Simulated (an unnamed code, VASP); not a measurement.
**Nb (bcc): VASP beside the unnamed code**

Aim: how closely do two programs agree when they are given the same cell, functional and k mesh? The cell is taken from a series of runs on this material, whose earlier steps may have relaxed, scaled, displaced or heated it; both programs get it as it stands.

Program: the unnamed code. Level of theory: plane waves, with VASP 6.6.1 beside it; HSE06. Results are calculated unless marked as measured.

**1. Starting point**

It takes space group Im-3m (No. 229, cubic). The conventional cell has a = 3.271 Å, b = 3.271 Å, c = 3.271 Å, α = 90.00°, β = 90.00°, γ = 90.00°. Nb has 8 Nb at 2.83 Å nearest.

Structure file:

```
Nb
1.0
    -1.63539    1.63539    1.63539
     1.63539   -1.63539    1.63539
     1.63539    1.63539   -1.63539
Nb
1
Direct
  0.00000 0.00000 0.00000
```

**2. VASP: single point, HSE06**

A single point takes one fixed geometry, so differences don't come from the geometry; what else differs is listed under the comparison.

Lines of VASP's logs that name or quote its potential files are left out.

The run reads the wave functions of an earlier VASP run, which isn't shown here.

File INCAR:

```
SYSTEM = Nb
PREC = Accurate
ENCUT = 400
EDIFF = 1E-06
NELM = 100
ISMEAR = -1
SIGMA = 0.05
LREAL = .FALSE.
ALGO = Normal
LHFCALC = .TRUE.
AEXX = 0.25
GGA = PE
HFSCREEN = 0.208
LASPH = .TRUE.
NBANDS = 12
PRECFOCK = Fast
LORBIT = 11
LWAVE = .FALSE.
LCHARG = .FALSE.
KPAR = 8
ISIF = 2
```

File POSCAR:

```
Nb
1.0
   -1.6353933620      1.6353933620      1.6353933620
    1.6353933620     -1.6353933620      1.6353933620
    1.6353933620      1.6353933620     -1.6353933620
Nb
1
Direct
    0.0000000000      0.0000000000      0.0000000000
```

File KPOINTS:

```
Automatic mesh
0
Gamma
10 10 10
0 0 0
```

PAW data sets: Nb_sv (PBE family, release 64).

The run is started by

```
> mpirun -np 8 vasp_std
```

Numbers of over 12 decimals in the logs are rounded to 6 here.

The program printed:

```text
[banner, memory and clock lines left out]
running    8 mpi-ranks, on    1 nodes
 distrk:  each k-point on    1 cores,    8 groups
 distr:  one band on    1 cores,    1 groups

 POSCAR found type information on POSCAR Nb
 POSCAR found :  1 types and       1 ions
|                                                                             |
|           W    W    AA    RRRRR   N    N  II  N    N   GGGG   !!!           |
|           W    W   A  A   R    R  NN   N  II  NN   N  G    G  !!!           |
|           W    W  A    A  R    R  N N  N  II  N N  N  G       !!!           |
|           W WW W  AAAAAA  RRRRR   N  N N  II  N  N N  G  GGG   !            |
|           WW  WW  A    A  R   R   N   NN  II  N   NN  G    G                |
|           W    W  A    A  R    R  N    N  II  N    N   GGGG   !!!           |
|                                                                             |
|     For optimal performance we recommend to set                             |
|       NCORE = 2 up to number-of-cores-per-socket                            |
|     NCORE specifies how many cores store one orbital (NPAR=cpu/NCORE).      |
|     This setting can greatly improve the performance of VASP for DFT.       |
|     The default, NCORE=1 might be grossly inefficient on modern             |
|     multi-core architectures or massively parallel machines. Do your        |
|     Unfortunately you need to use the default for GW and RPA                |
|     calculations (for HF NCORE is supported but not extensively tested      |
|     yet).                                                                   |
|                                                                             |

 LDA part: xc-table for (Slater+PW92), standard interpolation
 found WAVECAR, reading the header
 POSCAR, INCAR and KPOINTS ok, starting setup
 FFT: planning ... GRIDC
 FFT: planning ... GRID_SOFT
 FFT: planning ... GRID
 reading WAVECAR
 the WAVECAR file was read successfully
 initial charge from wavefunction
 entering main loop
       N       E                     dE             d eps       ncg     rms          rms(c)
DAV:   1    -0.118086317527E+02   -0.11809E+02   -0.20224E-01  1664   0.510E+00    0.152E+00
DAV:   2    -0.118059837036E+02    0.26480E-02   -0.72395E-03  1384   0.114E+00    0.791E-01
DAV:   3    -0.118033265127E+02    0.26572E-02   -0.43150E-03  1752   0.799E-01    0.326E-01
DAV:   4    -0.118030773652E+02    0.24915E-03   -0.90098E-04  1812   0.322E-01    0.139E-01
DAV:   5    -0.118030804865E+02   -0.31214E-05   -0.92054E-05  1680   0.846E-02    0.703E-02
DAV:   6    -0.118030820488E+02   -0.15622E-05   -0.97910E-06  1440   0.277E-02    0.407E-02
DAV:   7    -0.118030819404E+02    0.10838E-06   -0.16240E-06   856   0.156E-02
   1 F= -.11803082E+02 E0= -.11796976E+02  d E =-.122119E-01
```

From OUTCAR (step 2):

```text
ion  position               nearest neighbor table
   1  0.000  0.000  0.000-

  LATTYP: Found a body centered cubic cell.
 ALAT       =     3.2707867240

 Subroutine GETGRP returns: Found 48 space group operations
 (whereof 48 operations were pure point group operations)

The static configuration has the point symmetry O_h .

 Found     47 irreducible k-points:

   k-points           NKPTS =     47   k-points in BZ     NKDIM =   1000   number of bands    NBANDS=     12

   dimension x,y,z NGX =    18 NGY =   18 NGZ =   18
   dimension x,y,z NGXF=    36 NGYF=   36 NGZF=   36

   ENCUT  =  400.0 eV  29.40 Ry    5.42 a.u.   4.62  4.62  4.62*2*pi/ulx,y,z

   NELECT =      13.0000    total number of electrons

 k-points in reciprocal lattice and weights: Automatic mesh
   0.00000000  0.00000000  0.00000000       0.001
   0.10000000  0.00000000  0.00000000       0.012
   0.20000000  0.00000000  0.00000000       0.012
   0.30000000  0.00000000  0.00000000       0.012
   0.40000000  0.00000000  0.00000000       0.012
   0.50000000  0.00000000  0.00000000       0.006
   0.10000000  0.10000000  0.00000000       0.024
   0.20000000  0.10000000  0.00000000       0.048
   0.30000000  0.10000000  0.00000000       0.048
[...]
0.50000000  0.50000000  0.40000000       0.012
   0.50000000  0.50000000  0.50000000       0.001

  exchange ACFDT corr.  =         0.00000000  see jH, gK, PRB 81, 115126

 average (electrostatic) potential at core
       1 -71.1426

 E-fermi :  11.4982

 k-point     1 :       0.0000    0.0000    0.0000
  band No.  band energies     occupation
      1     -46.7184      2.00000
      2     -20.4441      2.00000
      3     -20.4441      2.00000
      4     -20.4441      2.00000
      5       4.4989      2.00000
      6      12.0824      0.00002
      7      12.0824      0.00002
      8      12.0824      0.00002
      9      15.6760      0.00000
     10      15.6760      0.00000
    ...

 k-point     2 :       0.1000    0.0000    0.0000
  band No.  band energies     occupation
      1     -46.6895      2.00000
      2     -20.6186      2.00000
      3     -20.4948      2.00000
      4     -20.4449      2.00000
      5       4.9730      2.00000
      6      11.7450      0.01425
      7      11.9600      0.00019
      8      12.5400      0.00000
      9      15.2479      0.00000
     10      15.6604      0.00000
    ...

 k-point     3 :       0.2000    0.0000    0.0000
  band No.  band energies     occupation
    ...
      3     -20.6252      2.00000
      4     -20.4471      2.00000
      5       6.1516      2.00000
      6      10.9697      1.99995
      7      11.5016      0.96601
      8      13.8475      0.00000
      9      14.9104      0.00000
     10      15.6961      0.00000
     11      27.3657      0.00000
     12      29.1700      0.00000

  Total        0.3254365      0.3254365      0.3254365     -0.0000000     -0.0000000      0.0000000
  in kB       29.8023257     29.8023257     29.8023257     -0.0000000     -0.0000000      0.0000000
  external PRESSURE =      29.8023257 kB  Pullay stress =       0.0000000 kB

  energy-cutoff  :      400.00
  volume of cell :       17.50
      direct lattice vectors                 reciprocal lattice vectors
    -1.635393362  1.635393362  1.635393362     0.000000000  0.305736841  0.305736841
     1.635393362 -1.635393362  1.635393362     0.305736841  0.000000000  0.305736841
     1.635393362  1.635393362 -1.635393362     0.305736841  0.305736841  0.000000000

 POSITION                                       TOTAL-FORCE (eV/Angst)
 -----------------------------------------------------------------------------------
      0.00000      0.00000      0.00000         0.000000      0.000000      0.000000
 -----------------------------------------------------------------------------------
    total drift:                                0.000000     -0.000000      0.000000

  FREE ENERGIE OF THE ION-ELECTRON SYSTEM (eV)
  ---------------------------------------------------
  free  energy   TOTEN  =       -11.8030819404 eV

  energy  without entropy=      -11.7908700489  energy(sigma->0) =      -11.79697599

 total charge
# of ion       s       p       d       tot
------------------------------------------
    1        2.219   6.014   2.515  10.748

[... 3 further parts left out ...]
```

The k-mesh is coarse for a metal.

The run ends at a pressure of 2.98 GPa.

**3. The unnamed code: single point, HSE06**

The unnamed code runs on its default PAW (the set named soft_2) files.

The same cell, functional, mesh and smearing now go to the unnamed code.

File input.yaml:

```yaml
crystal:
  lattice:
    - [-1.635393362, 1.635393362, 1.635393362]
    - [1.635393362, -1.635393362, 1.635393362]
    - [1.635393362, 1.635393362, -1.635393362]
  atoms:
    - { symbol: Nb, position: [0.0, 0.0, 0.0] }
basis:
  ecutwfc: 420
  xc_grid: 2
hamiltonian:
  xc: hse06
kpoints:
  mp_grid: { grid: [10, 10, 10] }
scf:
  occupations: { method: fermi_dirac, width: 0.05 }
  max_iter: 150
output:
  forces: true
  stress: true
checkpoint:
  write: "../Nb.hse06.run"
  compress: false
  write_wavefunctions: false
  write_every: 100000
```

The run is started by

```
> dft run input.yaml --threads 8 --pin off --max-ram 13189MiB --backend cpu --events-out ev --progress --plain --runs-dir out
```

The program printed:

```text
Warning: output.stress: scf.convergence.dr2_threshold = 1e-7 eV (the SCF's general default) is looser than the 1e-10 eV advised for a printed stress (1e-10 eV for each atom of the cell: 1). What an SCF threshold leaves in a stress goes as its square root, and in the free energy as the threshold itself, and one threshold admits the most on a small cell: [figures from the program's tests cut] Set scf.convergence.dr2_threshold to 1e-10 eV or tighter. The threshold is an SCF's pass mark: one that does not reach it within its budget of iterations ends unconverged, or closes short of it on a stop that the run arms, and scf.convergence.dr2_threshold's page says what that costs each kind of run
Warning: output.stress: scf.exx.energy_threshold = 1e-6 eV is looser than the 1e-8 eV advised for a stress under a hybrid functional (1e-8 eV for each atom of the cell: 1). Every SCF of the exchange loop can meet its threshold on dr2 while the loop round them stops early: no threshold on dr2 bounds what that leaves in the stress. Set scf.exx.energy_threshold to 1e-8 eV or tighter. The threshold is the loop's pass mark: a loop that does not reach it within its budget of cycles ends unconverged, and scf.exx.energy_threshold's page has the law
Engine: dft, aarch64-unknown-linux-gnu
Pseudopotentials: kind: paw
Pseudopotential: Nb, paw, valence charge 13, recommended cutoff 420 eV (normal), Nb.paw
Functional definition: HSE06
  parameter a = 0.25
  parameter omega = 0.11/bohr
  exchange = pbe_x - a*pbe_x_sr(omega) + a*exact_x_sr(omega)
  correlation = pbe_c
Crystal: 1 atoms, lattice volume = 17.496 Å³
Basis set: ecut = 420 eV, 321 PW (Γ), exchange–correlation on 40×40×40 points (8 copies of the dense FFT grid, shifted against one another)
Bands: 11, of which v1, the nominal top of the filled ones, is band 7 counted from 1 (6 counted from 0)
Symmetry: 48 space group operations
Space group: Im-3m (ITA 229), of the structure as read, at distance tolerance 2.6e-5 Å
k-points: 47 of 1000
Non-local potential: Nb, projectors of the file, l = 0: 3, l = 1: 2, l = 2: 2, l = 3: 1
PAW form: soft (Blöchl's): semilocal exchange-correlation on the pseudo side does not see the compensation charge
PAW frozen core: Nb, regenerated for the run's functional, and the local potential with it (the file was generated under x = pbe(κ = 0.804, μ = 0.219515), c = pbe(β = 0.066725))
PAW one-centre angular grid: Nb, 590 points (default); XC on 64 Gauss nodes
Initial density: superposition of atomic densities (neutral atoms: chi_scale 0, normalization atom), corrected by the library's trained network
Initial wavefunctions: pseudopotential atomic-orbital guess
Functional: x = pbe(κ = 0.804, μ = 0.219515), c = pbe(β = 0.066725), warm-up for x = pbe(κ = 0.804, μ = 0.219515) + 0.25 (exact − pbe) at short range (hse, ω = 0.207870 Å⁻¹), c = pbe(β = 0.066725); HSE06 as pw.x's `hse` composes it (authors' and Libxc's form: `xc: wpbeh`)
SCF iter   1: F=—  HF=-4552.255562 eV  |F-HF|=—  |Δ(HF+E_count)|=         —  Δρ=4.48e-3  dr2=2.56e-3  ethr=1.77e-3  ⟨swp⟩=6.9  Hψ=2071  notcnv=0
preconditioner: auto → none  [metal: Δε(μ)=0.054 eV  Ē_g=7.835 eV  σ=0.050 eV  W_gap=0.25  n_scr=0 (ndim 8)  ℏωp=19.9 eV  f_vac=0.000  D(μ)=1.90/eV (n_scr^D=18)]
iter 2 solved again at ethr=1.41e-6 eV; its pass at ethr=1.97e-5 eV (dr2=1.83e-4 eV) is discarded
SCF iter   2: F=—  HF=-4552.255049 eV  |F-HF|=—  |Δ(HF+E_count)|=   5.13e-4  Δρ=1.58e-3  dr2=1.83e-4  ethr=1.41e-6  ⟨swp⟩=2.0  Hψ=2022  notcnv=0  defer=1
SCF iter   3: F=—  HF=-4552.255067 eV  |F-HF|=—  |Δ(HF+E_count)|=   1.76e-5  Δρ=5.54e-4  dr2=2.24e-5  ethr=1.40e-6  ⟨swp⟩=2.0  Hψ=835  notcnv=0  defer=1
SCF iter   4: F=—  HF=-4552.255070 eV  |F-HF|=—  |Δ(HF+E_count)|=   3.39e-6  Δρ=1.79e-5  dr2=1.23e-8  ethr=1.72e-7  ⟨swp⟩=2.0  Hψ=1669  notcnv=0
SCF iter   5: F=-4552.255070 eV  HF=-4552.255070 eV  |F-HF|=1.38e-10  |Δ(HF+E_count)|=   4.57e-9  Δρ=2.24e-6  dr2=2.61e-10  ethr=9.49e-11  ⟨swp⟩=3.1  Hψ=956  notcnv=0
SCF 1 converged in 5 iterations: F = -4552.255070 eV  dr2 = 2.61e-10
  greatest PAW one-centre occupation: 0.998 electrons in one spin orbital (limit 2), on the Nb atom at site 0 (counted from 0), in its partial waves of l = 0
Initial density: handed on by an earlier stage of this run
Initial wavefunctions: those handed on with the density
Functional: x = pbe(κ = 0.804, μ = 0.219515) + 0.25 (exact − pbe) at short range (hse, ω = 0.207870 Å⁻¹), c = pbe(β = 0.066725); HSE06 as pw.x's `hse` composes it (authors' and Libxc's form: `xc: wpbeh`)
Exchange kernel: α = 0.2500, screened, ω = 0.2079 Å⁻¹, Wigner–Seitz truncation, v(0) = 1046.9200 eV·Å³, q-mesh 10×10×10, nearest image of the exchange supercell L = 28.33 Å, pair-density grid 12×12×12, without the augmentation charges, whose exchange is taken in its separable form by FFT convolution over the k-point mesh (sized by the pseudopotential files, 16×16×16 at the most), smooth part of the exact exchange by density-matrix convolution
Frozen-core exchange: fock
iter 1 solved again at ethr=1.61e-4 eV; its pass at ethr=1.00e-1 eV (dr2=2.09e-2 eV) is discarded
SCF iter   1: F=—  HF=-4554.215014 eV  |F-HF|=—  |Δ(HF+E_count)|=         —  Δρ=1.03e-2  dr2=2.44e-2  ethr=1.61e-4  ⟨swp⟩=3.6  Hψ=2147  notcnv=0
preconditioner: auto → none  [metal: Δε(μ)=0.024 eV  Ē_g=8.899 eV  σ=0.050 eV  W_gap=0.12  n_scr=0 (ndim 8)  ℏωp=19.9 eV  f_vac=0.000  D(μ)=1.41/eV (n_scr^D=12)]
SCF iter   2: F=—  HF=-4554.204884 eV  |F-HF|=—  |Δ(HF+E_count)|=   1.01e-2  Δρ=2.07e-3  dr2=1.29e-3  ethr=1.61e-4  ⟨swp⟩=3.0  Hψ=1177  notcnv=0
SCF iter   3: F=—  HF=-4554.209967 eV  |F-HF|=—  |Δ(HF+E_count)|=   5.08e-3  Δρ=2.04e-3  dr2=5.64e-4  ethr=3.58e-6  ⟨swp⟩=3.1  Hψ=1113  notcnv=0
SCF iter   4: F=—  HF=-4554.209777 eV  |F-HF|=—  |Δ(HF+E_count)|=   1.89e-4  Δρ=6.99e-4  dr2=5.24e-5  ethr=3.58e-6  ⟨swp⟩=3.0  Hψ=937  notcnv=0
SCF iter   5: F=—  HF=-4554.209893 eV  |F-HF|=—  |Δ(HF+E_count)|=   1.16e-4  Δρ=2.33e-4  dr2=8.89e-6  ethr=2.34e-7  ⟨swp⟩=3.0  Hψ=962  notcnv=0
SCF iter   6: F=-4554.209891 eV  HF=-4554.209891 eV  |F-HF|=9.67e-9  |Δ(HF+E_count)|=   2.36e-6  Δρ=6.44e-6  dr2=2.41e-6  ethr=4.99e-8  ⟨swp⟩=3.0  Hψ=1069  notcnv=0
SCF 2 stopped early in 6 iterations: F = -4554.209891 eV  dr2 = 2.41e-6
  greatest PAW one-centre occupation: 0.999 electrons in one spin orbital (limit 2), on the Nb atom at site 0 (counted from 0), in its partial waves of l = 0
hybrid outer 1: dexx = +6.099e-3 eV, tail = 7.42e-6 eV
Exchange kernel: α = 0.2500, screened, ω = 0.2079 Å⁻¹, Wigner–Seitz truncation, v(0) = 1046.9200 eV·Å³, q-mesh 10×10×10, nearest image of the exchange supercell L = 28.33 Å, pair-density grid 12×12×12, without the augmentation charges, whose exchange is taken in its separable form by FFT convolution over the k-point mesh (sized by the pseudopotential files, 16×16×16 at the most), smooth part of the exact exchange by density-matrix convolution
Frozen-core exchange: fock
SCF iter   1: F=—  HF=-4554.209858 eV  |F-HF|=—  |Δ(HF+E_count)|=         —  Δρ=5.65e-5  dr2=7.04e-7  ethr=2.85e-7  ⟨swp⟩=4.2  Hψ=1256  notcnv=0
preconditioner: auto → none  [metal: Δε(μ)=0.042 eV  Ē_g=8.869 eV  σ=0.050 eV  W_gap=0.20  n_scr=0 (ndim 8)  ℏωp=19.9 eV  f_vac=0.000  D(μ)=1.38/eV (n_scr^D=12)]
SCF iter   2: F=—  HF=-4554.209858 eV  |F-HF|=—  |Δ(HF+E_count)|=   1.74e-7  Δρ=1.69e-5  dr2=3.29e-8  ethr=3.87e-9  ⟨swp⟩=3.0  Hψ=1092  notcnv=0
SCF iter   3: F=—  HF=-4554.209858 eV  |F-HF|=—  |Δ(HF+E_count)|=   1.40e-7  Δρ=8.66e-6  dr2=1.51e-8  ethr=5.33e-11  ⟨swp⟩=3.6  Hψ=1393  notcnv=0  defer=4
SCF iter   4: F=-4554.209858 eV  HF=-4554.209858 eV  |F-HF|=3.91e-11  |Δ(HF+E_count)|=   6.23e-9  Δρ=1.08e-6  dr2=1.12e-9  ethr=5.33e-11  ⟨swp⟩=3.0  Hψ=1084  notcnv=0
SCF 3 converged in 4 iterations: F = -4554.209858 eV  dr2 = 1.12e-9
  Residual-converged pass: ⟨swp⟩=2.4  Hψ=841  notcnv=0  max |occ|·‖R‖ = 2.3e-6 eV (tolerance 2.4e-6 eV)  dr2=1.12e-9  dr2_onsite=1.27e-11  max |Δocc| = 2.3e-12
hybrid outer 2: dexx = +1.860e-7 eV, tail = 4.03e-9 eV, Δε = 3.12e-3 eV (about 7.49e-5 eV left of the loop's levels)
hybrid SCF converged: 2 outer / 10 inner (+5 warm-up), last move |dexx| = 1.86e-7 eV, tail = 4.03e-9 eV
Stability not checked: this state was not tested for a lower state beside it, because the functional holds exact exchange (a hybrid, or Hartree-Fock), whose exchange loop this test does not read (fock_operator; see scf.lower_state_search)
Free energy (F): -4554.209858 eV
Frozen-core exchange: fock
Harris-Foulkes:  -4554.209858 eV  (|F-HF|=3.91e-11)
Internal energy: -4554.197978 eV  (E = F + TS)
E sigma→0 (E₀):  -4554.203918 eV
Entropy (-TS):   -0.011881 eV (-11.881 meV/atom)
Fermi energy:    18.293624 eV
--- Per-component energies (eV) ---
  E_band       = -84.570587
  E_kinetic    = 395.585272
  E_local      = -671.274673  (includes V_loc(G=0)·N_el)
  E_nonlocal   = 118.372033
  E_hartree    = 208.338689
  E_xc         = -141.221981
  E_vxc        = -169.937934  (∫ρ·V_xc dr)
  E_exx        = -36.131875  (= α·E_x^exact, valence–valence)
  E_paw        = -3073.611441  (= ΣΔE_a)
  E_vpaw       = -101.729087  (= ΣTr[D̂ρ^β])
  E_aug_tail   = 0.000007  (compensation charges beyond the density's cutoff)
  E_ewald      = -1353.836436
  E_core_change = -0.417572  (= ΣΔE_core)
  E_smearing   = -0.011881  (= −TS)
  E_closure    = -0.000000  (closes the sum)
  Σ components = -4554.209858   (vs F -4554.209858, Δ=0.00e0)
--- Forces (eV/Å), atoms counted from 1 ---
  atom   1  Nb    -0.00000000     0.00000000    -0.00000000
  max |Σ_I F_I| component: 3.90e-32 eV/Å
--- Stress (GPa, compression-positive) ---
        3.843521       0.000000      -0.000000
       -0.000000       3.843521       0.000000
       -0.000000      -0.000000       3.843521
  P = ⅓ Tr σ = 3.8435 GPa (38.435 kbar)
--- Band table (eV; the first three rows and the last of 47) ---
  k-point 0: bands = ["-39.8825", "-13.6187", "-13.6187", "-13.6187", "11.3247", "18.8725", "18.8725", "18.8725", "22.4691"]
  k-point 1: bands = ["-39.8534", "-13.7938", "-13.6696", "-13.6195", "11.7978", "18.5346", "18.7500", "19.3310", "22.0396"]
  k-point 2: bands = ["-39.7763", "-14.2365", "-13.8006", "-13.6217", "12.9727", "17.7588", "18.2933", "20.6408", "21.7023"]
  k-point 46: bands = ["-39.3555", "-14.7331", "-14.7331", "-14.7331", "13.7823", "13.7823", "24.9500", "24.9500", "24.9500"]
  guard bands above this table: 2 of the run's 11 bands. The solve was not asked for them (output.publish_guard_bands: true or output.eigenvalues: true publishes all)
```

The job ended after 9.9 s (8 threads of Arm Neoverse V2, shared host).

In the SCF lines HF is the Harris–Foulkes energy and dr2 the Hartree energy of the density residual, in eV; the loop may stop once dr2 is under the threshold and the program's other checks hold. Hψ counts applications of the Hamiltonian.

The run ends at a pressure of 3.84 GPa.

**4. Comparison**

Known differences besides the potentials themselves: exact exchange at q = 0 is treated differently, which shows on coarse meshes; VASP keeps PBE cores, the unnamed code makes them for the functional; the cutoff is 420 eV in the unnamed code and 400 eV in VASP; VASP takes a coarser grid for exact exchange (PRECFOCK = Fast). Total energies have different zeros and are not compared.

Both answers:

```tsv
quantity	unnamed code	VASP	difference
pressure (GPa)	3.84	2.98	+0.86
```

**5. Summary of results**

* difference in pressure (single point, HSE06): 0.86 GPa

What this shows: The difference in pressure is 0.86 GPa (single point, HSE06), within the 1 GPa picked in this series as the mark of a large difference. Such differences can come from data sets, numerical settings and the points named under the comparisons, not from the functional's error against experiment.

[Lines on the potential files, build, host, timing and source positions are cut from VASP's logs without a mark.]

[Logs are printed without paths, hosts, clocks, repeated set-up lines and the standing remarks that a program may print on its own settings, such as how far it seeks lower states.]

[Hosts, paths, dates, database ids (printed as entryN), source tags and the programs' standing remarks are cut or masked in the printed files.]

[VASP runs that did not converge can be left out without a line of their own.]
